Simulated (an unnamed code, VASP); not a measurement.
# Cross-check of LuH2 between VASP and the unnamed code, part 2 of 2

One calculation is typed for both programs; each brings its own data sets. How far apart do they land? The cell is taken from a series of runs on this material, whose earlier steps may have relaxed, scaled, displaced or heated it; both programs get it as it stands.

VASP 6.6.1 and the unnamed code.

So far: The starting structure; VASP: relaxation of cell and atoms, BLYP.

### 3. The unnamed code: relaxation of cell and atoms, BLYP

Level of this step: the unnamed code beside VASP: Kohn-Sham DFT, plane waves, BLYP (unnamed code).

The unnamed code runs on its default PAW (the set named soft_2) files.

The same cell, functional (in two slightly different forms), mesh and smearing now go to the unnamed code, which takes its cutoff from its data sets.

Contents of input.yaml:

```yaml
crystal:
  lattice:
    - [0.0, 2.5165, 2.5165]
    - [2.5165, 0.0, 2.5165]
    - [2.5165, 2.5165, 0.0]
  atoms:
    - { symbol: Lu, position: [0.0, 0.0, 0.0] }
    - { symbol: H, position: [0.25, 0.25, 0.25] }
    - { symbol: H, position: [0.75, 0.75, 0.75] }
kpoints:
  mp_grid: { grid: [12, 12, 12] }
hamiltonian:
  xc: blyp
scf:
  occupations: { method: gaussian, width: 0.1 }
output:
  forces: true
  stress: true
  eigenvalues: true
relax:
  adjacent_minimum: "off"
  f_tol: 0.005
  max_steps: 60
  cell: { stress_tol: 0.03 }
```

Started as:

```bash
$ dft run input.yaml --threads 4 --pin off --max-ram 8192MiB --backend cpu --events-out ev --progress --plain --runs-dir out
```

Numbers of over 12 decimals in the logs are rounded to 6 here.

Log:

```text
Engine: dft, aarch64-unknown-linux-gnu
Pseudopotentials: kind: paw
Pseudopotential: Lu, paw, valence charge 25, recommended cutoff 420 eV (normal), Lu.paw
Pseudopotential: H, paw, valence charge 1, recommended cutoff 420 eV (normal), H.paw
Functional definition: BLYP
  parameter beta = 0.0042
  parameter a = 0.04918
  parameter b = 0.132
  parameter c = 0.2533
  parameter d = 0.349
  exchange = b88_x(beta = beta)
  correlation = lyp_c(a = a, b = b, c = c, d = d)
Crystal: 3 atoms, lattice volume = 31.873 Å³
Basis set: ecut = 420 eV, 609 PW (Γ), exchange–correlation on 48×48×48 points (8 copies of the dense FFT grid, shifted against one another)
Bands: 18, of which v1, the nominal top of the filled ones, is band 14 counted from 1 (13 counted from 0)
Symmetry: 48 space group operations
Space group: Fm-3m (ITA 225), of the structure as read, at distance tolerance 3.2e-5 Å
k-points: 72 of 1728
Non-local potential: Lu, projectors of the file, l = 0: 3, l = 1: 2, l = 2: 2, l = 3: 3
Non-local potential: H, projectors of the file, l = 0: 2, l = 1: 1
PAW form: soft (Blöchl's): semilocal exchange-correlation on the pseudo side does not see the compensation charge
PAW frozen core: Lu, regenerated for the run's functional, and the local potential with it (the file was generated under x = pbe(κ = 0.804, μ = 0.219515), c = pbe(β = 0.066725))
PAW one-centre angular grid: Lu, 590 points (default); XC on 64 Gauss nodes
PAW one-centre angular grid: H, 110 points (default); XC on 64 Gauss nodes
Initial density: superposition of atomic densities (neutral atoms: chi_scale 0, normalization atom), corrected by the library's trained network
Initial wavefunctions: pseudopotential atomic-orbital guess
Functional: x = b88, c = lyp
SCF iter   1: F=—  HF=-14789.634643 eV  |F-HF|=—  |Δ(HF+E_count)|=         —  Δρ=1.11e-2  dr2=2.97e-2  ethr=1.77e-3  ⟨swp⟩=5.2  Hψ=7457  notcnv=0
preconditioner: auto → none  [insulator: Δε(μ)=0.280 eV  Ē_g=14.373 eV  σ=0.100 eV  W_gap=0.74  n_scr=14 (ndim 8)  ℏωp=32.9 eV  f_vac=0.000  D(μ)=0.48/eV (n_scr^D=0)  ε∞_Penn≈6.2]
SCF iter   2: F=—  HF=-14789.623851 eV  |F-HF|=—  |Δ(HF+E_count)|=   1.08e-2  Δρ=3.87e-3  dr2=3.96e-3  ethr=1.10e-4  ⟨swp⟩=2.5  Hψ=3166  notcnv=0  defer=24
SCF iter   3: F=—  HF=-14789.622971 eV  |F-HF|=—  |Δ(HF+E_count)|=   8.80e-4  Δρ=1.97e-3  dr2=7.87e-4  ethr=1.47e-5  ⟨swp⟩=3.4  Hψ=2938  notcnv=0  defer=24
SCF iter   4: F=—  HF=-14789.622173 eV  |F-HF|=—  |Δ(HF+E_count)|=   7.98e-4  Δρ=3.39e-4  dr2=3.03e-5  ethr=2.92e-6  ⟨swp⟩=3.4  Hψ=3584  notcnv=0  defer=25
SCF iter   5: F=—  HF=-14789.622128 eV  |F-HF|=—  |Δ(HF+E_count)|=   4.55e-5  Δρ=1.10e-4  dr2=2.72e-6  ethr=1.12e-7  ⟨swp⟩=2.3  Hψ=2394  notcnv=0  defer=25
SCF iter   6: F=—  HF=-14789.622127 eV  |F-HF|=—  |Δ(HF+E_count)|=   6.09e-7  Δρ=3.63e-5  dr2=2.06e-7  ethr=1.01e-8  ⟨swp⟩=2.8  Hψ=2728  notcnv=0  defer=25
SCF iter   7: F=-14789.622127 eV  HF=-14789.622127 eV  |F-HF|=1.54e-9  |Δ(HF+E_count)|=   1.79e-7  Δρ=2.44e-6  dr2=9.68e-10  ethr=3.70e-10  ⟨swp⟩=10.3  Hψ=8303  notcnv=0
SCF 1 converged in 7 iterations: F = -14789.622127 eV  dr2 = 9.68e-10
  greatest PAW one-centre occupation: 0.998 electrons in one spin orbital (limit 2), on the Lu atom at site 0 (counted from 0), in its partial waves of l = 0
relax step   1: F+E_penalty+E_count = -14789.62212716 eV  Δ(F+E_penalty+E_count) = +0.000e0 eV  max|allowed force component| = 1.566e-19 eV/Å  Δτ_max = 0.0000 Å  P = +1.933 GPa  Ω = 31.873 Å³  (7 SCF iters, dr2 threshold 1.00e-7 eV, accepted)
[...]
relax step   2: F+E_penalty+E_count = -14789.60954054 eV  Δ(F+E_penalty+E_count) = +1.259e-2 eV  max|allowed force component| = 1.152e-19 eV/Å  Δτ_max = 0.0000 Å  P = -3.265 GPa  Ω = 33.902 Å³  energy of the carried Pulay correction = -2.507e-3 eV  (6 SCF iters, dr2 threshold 3.00e-7 eV, rejected (line search))
[...]
relax step   3: F+E_penalty+E_count = -14789.62526487 eV  Δ(F+E_penalty+E_count) = -3.138e-3 eV  max|allowed force component| = 4.216e-19 eV/Å  Δτ_max = 0.0000 Å  P = -0.107 GPa  Ω = 32.599 Å³  energy of the carried Pulay correction = -9.148e-4 eV  (8 SCF iters, accepted)
[...]
relax step   4: F+E_penalty+E_count = -14789.62532699 eV  Δ(F+E_penalty+E_count) = -6.211e-5 eV  max|allowed force component| = 4.698e-19 eV/Å  Δτ_max = 0.0000 Å  P = -0.003 GPa  Ω = 32.560 Å³  energy of the carried Pulay correction = -8.661e-4 eV  (4 SCF iters, dr2 threshold 2.88e-8 eV, accepted)
[...]
relax step   5: F+E_penalty+E_count = -14789.62625667 eV  Δ(F+E_penalty+E_count) = -9.297e-4 eV  max|allowed force component| = 4.277e-19 eV/Å  Δτ_max = 0.0000 Å  P = +0.011 GPa  Ω = 32.560 Å³  stress off target by 1.12e-2 GPa  SCF on the basis re-selected at this cell (its energy is not comparable with the rows above)  (6 SCF iters)
basis re-selected at this cell: Δ(F+E_penalty+E_count) = -9.297e-4 eV, ΔP = +0.014 GPa vs the last step (what re-selecting the basis moved, of the pressure what is left beyond the Pulay correction that the steps carried, after the strain that the cell walked since its last selection, with what the two solves' SCF thresholds leave and, on support functions, any second-order correction that the steps lacked; it is no m [...]
SCF converged after 6 iterations
Free energy (F): -14789.626257 eV
Harris-Foulkes:  -14789.626257 eV  (|F-HF|=1.27e-11)
Internal energy: -14789.623850 eV  (E = F + TS)
E sigma→0 (E₀):  -14789.625053 eV
Entropy (-TS):   -0.002406 eV (-0.802 meV/atom)
Fermi energy:    13.537731 eV
--- Per-component energies (eV) ---
  E_band       = -5.697851
  E_kinetic    = 448.935811
  E_local      = -6845.967369  (includes V_loc(G=0)·N_el)
  E_nonlocal   = 573.986556
  E_hartree    = 2870.446081
  E_xc         = -235.111571
  E_vxc        = -279.739857  (∫ρ·V_xc dr)
  E_paw        = -7401.726763  (= ΣΔE_a)
  E_vpaw       = 356.197487  (= ΣTr[D̂ρ^β])
  E_aug_tail   = -0.002644  (compensation charges beyond the density's cutoff)
  E_ewald      = -4200.218959
  E_core_change = 0.035008  (= ΣΔE_core)
  E_smearing   = -0.002406  (= −TS)
  E_closure    = -0.000000  (closes the sum)
  Σ components = -14789.626257   (vs F -14789.626257, Δ=0.00e0)
--- Forces (eV/Å), atoms counted from 1 ---
  atom   1  Lu    -0.00000000    -0.00000000     0.00000000
  atom   2  H     -0.00000000     0.00000000     0.00000000
  atom   3  H     -0.00000000    -0.00000000    -0.00000000
  max |Σ_I F_I| component: 2.89e-19 eV/Å
--- Stress (GPa, compression-positive) ---
        0.011230       0.000000       0.000000
        0.000000       0.011230       0.000000
        0.000000      -0.000000       0.011230
  P = ⅓ Tr σ = 0.0112 GPa (0.112 kbar)
--- Band table (eV; the first three rows and the last of 72) ---
  k-point 0: bands = [... 10 lower, 8.4033, 8.4033, 12.5045, 14.8550, 14.8550, 14.8550, 17.4724, 17.4724]
  k-point 1: bands = [... 10 lower, 8.3985, 8.4034, 11.9021, 14.9422, 14.9422, 15.6377, 17.3744, 17.3744]
  k-point 2: bands = [... 10 lower, 8.3864, 8.4039, 10.9560, 15.1358, 15.1358, 17.0542, 17.2206, 17.2206]
  k-point 71: bands = [... 10 lower, 8.3726, 8.7744, 8.7744, 12.5868, 15.1890, 19.1977, 19.7187, 19.7635]
--- Relaxed structure (4 steps of the walk, 3 accepted, 1 SCFs on fresh bases) ---
  F+E_penalty+E_count = -14789.62625667 eV   max|allowed force component| = 4.277e-19 eV/Å   (the final SCF, on the basis selected at the relaxed cell)
  cell:  # Å, volume = 32.5596 Å³
    - [0, 2.534447, 2.534447]
    - [2.534447, 0, 2.534447]
    - [2.534447, 2.534447, 0]
  atoms:
    - { symbol: Lu, position: [0, 0, 0] }
    - { symbol: H, position: [0.25, 0.25, 0.25] }
    - { symbol: H, position: [0.75, 0.75, 0.75] }
```

Wall time 3.9 s (4 threads of Arm Neoverse V2, shared host); peak memory 0.35 GiB.

### 4. Differences

Known differences besides the potentials themselves: the cutoff is 420 eV in the unnamed code and 600 eV in VASP; the unnamed code makes its cores anew for this functional, VASP keeps those of its PBE data sets; VASP's log shows a relativistic correction to its local exchange, the unnamed code's none; the unnamed code adds a Pulay correction to the stress that steers its cell, VASP none. Total energies have different zeros and are not compared.

Compared:

```
                                         quantity  unnamed  VASP  difference
                                      volume (Å³)   32.56  32.76     -0.60 %
edge a after relaxation, in the typed setting (Å)   3.584  3.591     -0.20 %
```

### 5. Results

```json
{"difference in volume (relaxation of cell and atoms, BLYP)": "-0.60 %"}
```

In words: The difference in volume is -0.60 % (relaxation of cell and atoms, BLYP), within the 1.2 % picked in this series as the mark of a large difference, as far as the stopping tolerances let one tell. Such differences can come from data sets, numerical settings and the points named under the comparisons, not from the functional's error against experiment.

[Lines on the potential files, build, host, timing and source positions are cut from VASP's logs without a mark.]

[Logs are printed without paths, hosts, clocks, repeated set-up lines and the standing remarks that a program may print on its own settings, such as how far it seeks lower states.]

[Hosts, paths, dates, database ids (printed as entryN), source tags and the programs' standing remarks are cut or masked in the printed files.]

[VASP runs that did not converge can be left out without a line of their own.]
